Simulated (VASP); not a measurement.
# HoCd: equation of state with PBE

HoCd:

```xyz
2
Lattice="3.7049 0.0000 0.0000 0.0000 3.7049 0.0000 0.0000 0.0000 3.7049" Properties=species:S:1:pos:R:3 pbc="T T T"
Ho    1.8525    1.8525    1.8525
Cd    0.0000    0.0000    0.0000
```

The cell comes from a database or a generator and needn't be the stable form of this composition.

```json
{
 "Program": "VASP 6.6.1",
 "Task": "equation of state",
 "Functional": "PBE",
 "Potentials or basis": "VASP PAW PBE potentials, release 64 (Ho, Cd)",
 "Cutoff": "520 eV",
 "k mesh": "7 × 7 × 7",
 "Occupations": "fermi-dirac, width 0.05 eV",
 "Spin": "collinear spin, ferromagnetic start",
 "Starting moments": "[4.0, 0.0] μB",
 "Further INCAR settings": "ALGO = Normal; EDIFF = 1e-07; NBANDS = 28"
}
```

```yaml
Equilibrium_volume: "27.65 Å³/atom (rough: see the caveat)"
Bulk_modulus: 41 GPa (rough)
```

Energy against volume, from the lowest point:
```csv
volume (Å³/atom),energy (meV/atom)
23.902,83.19
24.411,59.06
24.919,39.61
25.428,24.39
25.936,12.97
26.445,4.96
26.953,0.00
```

All runs of the series together: 7.6 min on 1 thread of Intel(R) Xeon(R) Platinum 8488C (Sapphire Rapids), on a shared host.

Caveat: the magnetic or orbital state may not be the lowest; the minimum lies near or beyond the end of the volumes run; without U or exact exchange the f levels are misplaced, which can shift volumes. The state reached can hang on the start; a lower one may exist.
